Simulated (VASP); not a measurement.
# CsAsO3 (Pbcm) in VASP: single point with LDA

Aim: the single point of CsAsO3 with LDA.

Everything below comes from runs of VASP 6.6.1. Logs are shortened: lines on timing, memory, paths and dates and some standing lists are left out, and cuts for length are marked.

### Step 1. The cell of the first run

It takes space group Pbcm (No. 57, orthorhombic). Conventional cell: a = 5.924 Å, b = 11.286 Å, c = 5.250 Å, α = 90.00°, β = 90.00°, γ = 90.00°. Within 4.6 Å of Cs (site symmetry m) lie 13 O at 2.91 to 4.30 Å and 4 Cs at 3.64 to 4.12 Å and 8 As at 3.87 to 4.51 Å. Within 2.2 Å of As (site symmetry m) lie 4 O at 1.64 to 1.78 Å. O (site symmetry m) has 1 As at 1.64 Å within 2.2 Å. O (site symmetry m) has 1 As at 1.64 Å within 2.2 Å. Within 2.4 Å of O (site symmetry 2) lie 2 As at 1.78 Å.

### Step 2. Single point, LDA

Contents of INCAR:

```
  PREC = Accurate
  ENCUT = 520
  EDIFF = 1E-7
  ISMEAR = -1
  SIGMA = 0.01
  LREAL = Auto
  LASPH = True
  NELM = 80
  ALGO = Normal
  ISIF = 2
  LWAVE = False
  LCHARG = False
  GGA = CA
  NBANDS = 80
```

Contents of KPOINTS:

```
regular mesh
0
Gamma
  5 3 5
```

Contents of POSCAR:

```
CsAsO3
1.0
    5.9239882064      0.0000000000      0.0000000000
    0.0000000000     11.2855212989      0.0000000000
    0.0000000000      0.0000000000      5.2502074825
Cs As O
4 4 12
Direct
    0.0426632739      0.6095471503      0.7500000000
    0.0426632739      0.8904528497      0.2500000000
    0.9573367261      0.3904528497      0.2500000000
    0.9573367261      0.1095471503      0.7500000000
    0.4768462589      0.1583596570      0.2500000000
    0.4768462589      0.3416403430      0.7500000000
    0.5231537411      0.6583596570      0.2500000000
    0.5231537411      0.8416403430      0.7500000000
    0.2006346449      0.1502247734      0.2500000000
    0.2006346449      0.3497752266      0.7500000000
    0.3504331847      0.5453556057      0.2500000000
    0.3504331847      0.9546443943      0.7500000000
    0.4220903728      0.7500000000      0.5000000000
    0.4220903728      0.7500000000      0.0000000000
    0.5779096272      0.2500000000      0.5000000000
    0.5779096272      0.2500000000      0.0000000000
    0.6495668153      0.0453556057      0.2500000000
    0.6495668153      0.4546443943      0.7500000000
    0.7993653551      0.6502247734      0.2500000000
    0.7993653551      0.8497752266      0.7500000000
```

Potentials or basis: VASP PAW LDA potentials, release 64 (Cs_sv, As, O).

Command:

```bash
$ cat potpaw_LDA.64/Cs_sv/POTCAR potpaw_LDA.64/As/POTCAR potpaw_LDA.64/O/POTCAR > POTCAR
$ mpirun -np 1 vasp_std > vasp.out
```

OUTCAR:

```text
PREC = Accurate
   ENCUT = 520
   EDIFF = 1E-7
   ISMEAR = -1
   LREAL = Auto
   LASPH = True
   NELM = 80
   ISIF = 2
   GGA = CA

 ion  position               nearest neighbor table
   1  0.043  0.610  0.750-
   2  0.043  0.890  0.250-
   3  0.957  0.390  0.250-
   4  0.957  0.110  0.750-
   5  0.477  0.158  0.250-  17 1.64   9 1.64  16 1.78  15 1.78
   6  0.477  0.342  0.750-  18 1.64  10 1.64  16 1.78  15 1.78
   7  0.523  0.658  0.250-  11 1.64  19 1.64  14 1.78  13 1.78
   8  0.523  0.842  0.750-  12 1.64  20 1.64  14 1.78  13 1.78
   9  0.201  0.150  0.250-   5 1.64
  10  0.201  0.350  0.750-   6 1.64
  11  0.350  0.545  0.250-   7 1.64
  12  0.350  0.955  0.750-   8 1.64
  13  0.422  0.750  0.500-   7 1.78   8 1.78
  14  0.422  0.750  0.000-   7 1.78   8 1.78
  15  0.578  0.250  0.500-   5 1.78   6 1.78
  16  0.578  0.250  0.000-   5 1.78   6 1.78
  17  0.650  0.045  0.250-   5 1.64
  18  0.650  0.455  0.750-   6 1.64
  19  0.799  0.650  0.250-   7 1.64
  20  0.799  0.850  0.750-   8 1.64

  LATTYP: Found a simple orthorhombic cell.
 ALAT       =     5.2502074825
 B/A-ratio  =     1.1283341137
 C/A-ratio  =     2.1495381538

  Lattice vectors:

 A1 = (   0.0000000000,   0.0000000000,   5.2502074825)
 A2 = (   5.9239882064,   0.0000000000,   0.0000000000)
 A3 = (   0.0000000000,  11.2855212989,   0.0000000000)

Analysis of symmetry for initial positions (statically):
=====================================================================
 Subroutine PRICEL returns:
 Original cell was already a primitive cell.

 Routine SETGRP: Setting up the symmetry group for a
 simple orthorhombic supercell.

 Subroutine GETGRP returns: Found  8 space group operations
 (whereof  2 operations were pure point group operations)
 out of a pool of  8 trial point group operations.

The static configuration has the point symmetry S_2 .
 The point group associated with its full space group is D_2h.

Analysis of symmetry for dynamics (positions and initial velocities):
=====================================================================
 Subroutine PRICEL returns:
 Original cell was already a primitive cell.

 Routine SETGRP: Setting up the symmetry group for a
 simple orthorhombic supercell.

 Subroutine GETGRP returns: Found  8 space group operations
 (whereof  2 operations were pure point group operations)
 out of a pool of  8 trial point group operations.

The dynamic configuration has the point symmetry S_2 .
 The point group associated with its full space group is D_2h.

 Subroutine INISYM returns: Found  8 space group operations
 (whereof  2 operations are pure point group operations),
 and found     1 'primitive' translations

----------------------------------------------------------------------------------------

                                     Primitive cell

  volume of cell :     351.0042

  direct lattice vectors                    reciprocal lattice vectors
     5.923988206  0.000000000  0.000000000     0.168805198  0.000000000  0.000000000
     0.000000000 11.285521299  0.000000000     0.000000000  0.088609110  0.000000000
     0.000000000  0.000000000  5.250207482     0.000000000  0.000000000  0.190468663

  length of vectors
     5.923988206 11.285521299  5.250207482     0.168805198  0.088609110  0.190468663

  position of ions in fractional coordinates (direct lattice)
     0.042663274  0.609547150  0.750000000
     0.042663274  0.890452850  0.250000000
     0.957336726  0.390452850  0.250000000
     0.957336726  0.109547150  0.750000000
     0.476846259  0.158359657  0.250000000
     0.476846259  0.341640343  0.750000000
[... 12 lines left out ...]
     0.799365355  0.650224773  0.250000000
     0.799365355  0.849775227  0.750000000

  ion indices of the primitive-cell ions
   primitive index   ion index
                 1           1
                 2           2
                 3           3
                 4           4
                 5           5
                 6           6
[... 12 lines left out ...]
                19          19
                20          20

----------------------------------------------------------------------------------------

 KPOINTS: regular mesh

Automatic generation of k-mesh.
 Grid dimensions read from file:
 generate k-points for:    5    3    5

 Generating k-lattice:

  Cartesian coordinates                     Fractional coordinates (reciprocal lattice)
     0.033761040  0.000000000  0.000000000     0.200000000  0.000000000  0.000000000
     0.000000000  0.029536370  0.000000000     0.000000000  0.333333333  0.000000000
     0.000000000  0.000000000  0.038093733     0.000000000  0.000000000  0.200000000

  Length of vectors
     0.033761040  0.029536370  0.038093733

  Shift w.r.t. Gamma in fractional coordinates (k-lattice)
     0.000000000  0.000000000  0.000000000

 Subroutine IBZKPT returns following result:
 ===========================================

 Found     18 irreducible k-points:

 Following reciprocal coordinates:
            Coordinates               Weight
  0.000000  0.000000  0.000000      1.000000
  0.200000  0.000000  0.000000      2.000000
  0.400000  0.000000  0.000000      2.000000
  0.000000  0.333333  0.000000      2.000000
  0.200000  0.333333  0.000000      4.000000
  0.400000  0.333333  0.000000      4.000000
[... 10 lines left out ...]
  0.200000  0.333333  0.400000      8.000000
  0.400000  0.333333  0.400000      8.000000
   k-points           NKPTS =     18   k-points in BZ     NKDIM =     18   number of bands    NBANDS=     80
   number of dos      NEDOS =    301   number of ions     NIONS =     20
   total plane-waves  NPLWV = 161280
   dimension x,y,z NGX =    48 NGY =   84 NGZ =   40
   dimension x,y,z NGXF=    96 NGYF=  168 NGZF=   80
   ions per type =               4   4  12
   NGX,Y,Z   is equivalent  to a cutoff of  13.47, 12.37, 12.67 a.u.
   NGXF,Y,Z  is equivalent  to a cutoff of  26.94, 24.75, 25.33 a.u.
 SYSTEM =  unknown system
   PREC   = accura    normal or accurate (medium, high low for compatibility)
   ISTART =      0    job   : 0-new  1-cont  2-samecut
   ICHARG =      2    charge: 1-file 2-atom 10-const
   ISPIN  =      1    spin polarized calculation?
   LNONCOLLINEAR =      F non collinear calculations
   LSORBIT =      F    spin-orbit coupling
   LASPH  =      T    aspherical Exc in radial PAW
   ENCUT  =  520.0 eV  38.22 Ry    6.18 a.u.  11.01 20.98  9.76*2*pi/ulx,y,z
   NELM   =     80;   NELMIN=  2; NELMDL= -5     # of ELM steps
   EDIFF  = 0.1E-06   stopping-criterion for ELM
   LREAL  =      T    real-space projection
   EDIFFG = 0.1E-05   stopping-criterion for IOM
   NSW    =      0    number of steps for IOM
   IBRION =     -1    ionic relax: 0-MD 1-quasi-New 2-CG
   NFREE  =      0    steps in history (QN), initial steepest desc. (CG)
   ISIF   =      2    stress and relaxation
   ISYM   =      2    0-nonsym 1-usesym 2-fastsym
   POTIM  = 0.5000    time-step for ionic-motion
   TEBEG  =    0.0;   TEEND  =   0.0 temperature during run
   PSTRESS=    0.0 pullay stress
   NELECT =     128.0000    total number of electrons
   NUPDOWN=      -1.0000    fix difference up-down
   EMIN   =  10.00;   EMAX   =-10.00  energy-range for DOS
   EFERMI =   0.00;   METHOD = LEGACY
   ISMEAR =    -1;   SIGMA  =   0.01  broadening in eV -4-tet -1-fermi 0-gaus
   EFERMI_NEDOS =   21; number of points for ismear=-14 and -15
   IALGO  =     38    algorithm
   IMIX   =      4    mixing-type and parameters
     AMIX     =   0.40;   BMIX     =  1.00
     AMIX_MAG =   1.60;   BMIX_MAG =  1.00
  volume/ion in A,a.u.               =      17.55       118.43
  Fermi-wavevector in a.u.,A,eV,Ry     =   1.169609  2.210241 18.612571  1.367985
  Thomas-Fermi vector in A             =   2.306079
   LORBIT       =      0    0 simple, 1 ext, 2 COOP (PROOUT), +10 PAW based schemes
   GGA     = CA    functional components
   LHFCALC =     F    Hartree Fock is set to
   AEXX    =    0.0000 exact exchange contribution
   IVDW    =     0    specifies the selected vdW correction
   LEPSILON=     F    determine dielectric tensor
   LRPA    =     F    only Hartree local field effects (RPA)
 non-spin polarized calculation
  energy-cutoff  :      520.00
  volume of cell :      351.00
 maximum number of plane-waves:      9474
 NGX is ok and might be reduce to    48
   NGX = 23   NGY = 41   NGZ = 19

 number of electron     127.9999993 magnetization

 Free energy of the ion-electron system (eV)
  ---------------------------------------------------
  ext. energy  EPLUGINS =         0.00000000
  ---------------------------------------------------
  free energy    TOTEN  =      -124.16092559 eV

  energy without entropy =     -124.16092559  energy(sigma->0) =     -124.16092559

 E-fermi :   0.5978     XC(G=0):  -9.7506

 val. band max:        0.3734858401   @ k =   0.4000   0.0000   0.0000
 cond. band min:       3.6136567477   @ k =   0.0000   0.0000   0.0000
 fundamental gap:      3.2401709077
 Fermi energy:         0.5978035157

 k-point     1 :       0.0000    0.0000    0.0000
  band No.  band energies     occupation
      1     -19.6938      2.00000
      2     -19.6312      2.00000
      3     -18.1728      2.00000
      4     -18.0735      2.00000
      5     -17.8312      2.00000
      6     -17.7799      2.00000
[... 68 lines left out ...]
     75       7.7898      0.00000
     76       7.9050      0.00000

 k-point     2 :       0.2000    0.0000    0.0000
  band No.  band energies     occupation
      1     -19.6745      2.00000
      2     -19.6218      2.00000
      3     -18.1442      2.00000
      4     -18.1253      2.00000
      5     -17.8562      2.00000
      6     -17.7794      2.00000
[... 68 lines left out ...]
     75       7.8707      0.00000
     76       8.0885      0.00000

 k-point     3 :       0.4000    0.0000    0.0000
  band No.  band energies     occupation
      1     -19.6408      2.00000
      2     -19.6066      2.00000
      3     -18.2072      2.00000
      4     -18.0890      2.00000
      5     -17.8970      2.00000
      6     -17.7789      2.00000
[... 1174 lines left out ...]
     75       8.1289      0.00000
     76       8.2174      0.00000

 k-point    18 :       0.4000    0.3333    0.4000
  band No.  band energies     occupation
      1     -19.1583      2.00000
      2     -19.1459      2.00000
      3     -18.6258      2.00000
      4     -18.6207      2.00000
      5     -18.0292      2.00000
      6     -18.0013      2.00000
[... 68 lines left out ...]
     75       8.1286      0.00000
     76       8.2043      0.00000
 [bands above 76 left out]

------------------------ aborting loop because EDIFF is reached ----------------------------------------

  FORCE on cell =-STRESS in cart. coord.  units (eV):
  Direction    XX          YY          ZZ          XY          YZ          ZX
  --------------------------------------------------------------------------------------
  -------------------------------------------------------------------------------------
  Total        5.8837321      3.5652446      1.7585565      0.0000000      0.0000000     -0.0000000
  in kB       26.8566104     16.2737498      8.0270252      0.0000000      0.0000000     -0.0000000
  external PRESSURE =      17.0524618 kB  Pullay stress =       0.0000000 kB

 VOLUME and BASIS-vectors are now :
 -----------------------------------------------------------------------------
  energy-cutoff  :      520.00
  volume of cell :      351.00
      direct lattice vectors                 reciprocal lattice vectors
     5.923988206  0.000000000  0.000000000     0.168805198  0.000000000  0.000000000
     0.000000000 11.285521299  0.000000000     0.000000000  0.088609110  0.000000000
     0.000000000  0.000000000  5.250207482     0.000000000  0.000000000  0.190468663

 POSITION                                       TOTAL-FORCE (eV/Angst)
 -----------------------------------------------------------------------------------
      0.25274      6.87906      3.93766         0.001387      0.002076     -0.000000
      0.25274     10.04922      1.31255         0.001387     -0.002076     -0.000000
      5.67125      4.40646      1.31255        -0.001387     -0.002076      0.000000
      5.67125      1.23630      3.93766        -0.001387      0.002076     -0.000000
      2.82483      1.78717      1.31255         0.082387      0.231988     -0.000000
      2.82483      3.85559      3.93766         0.082387     -0.231988     -0.000000
[... 12 lines left out ...]
      4.73543      7.33813      1.31255         0.587519     -0.024683      0.000000
      4.73543      9.59016      3.93766         0.587519      0.024683     -0.000000
 -----------------------------------------------------------------------------------
    total drift:                                0.000000     -0.000000     -0.000000

  FREE ENERGIE OF THE ION-ELECTRON SYSTEM (eV)
  ---------------------------------------------------
  free  energy   TOTEN  =      -124.1609255911 eV

  energy  without entropy=     -124.1609255911  energy(sigma->0) =     -124.16092559
```

Wall time 9.4 min (1 thread of Intel Xeon Platinum 8375C at 2.90GHz (Ice Lake), shared host); peak memory 0.49 GiB.

What came out:

| Property | Result |
| --- | --- |
| Free energy | -124.1609 eV |
| Pressure | 1.7 GPa |
| Largest force | 0.610 eV/Å |
| Band gap on the k mesh | 3.24 eV (least direct gap 3.27 eV) |

Forces in eV/Å, atoms in the order of the input:
```
Cs   0.001  0.002  0.000
Cs   0.001 -0.002  0.000
Cs  -0.001 -0.002  0.000
Cs  -0.001  0.002  0.000
As   0.082  0.232  0.000
As   0.082 -0.232  0.000
As  -0.082  0.232  0.000
As  -0.082 -0.232  0.000
O   -0.588 -0.025  0.000
O   -0.588  0.025  0.000
O   -0.372 -0.484  0.000
O   -0.372  0.484  0.000
O   -0.122  0.000  0.000
O   -0.122  0.000  0.000
O    0.122  0.000  0.000
O    0.122  0.000  0.000
O    0.372 -0.484  0.000
O    0.372  0.484  0.000
O    0.588 -0.025  0.000
O    0.588  0.025  0.000
```

Caveat: spin-orbit coupling is left out, which moves the levels of the heavy elements. A k mesh can miss the band edges.
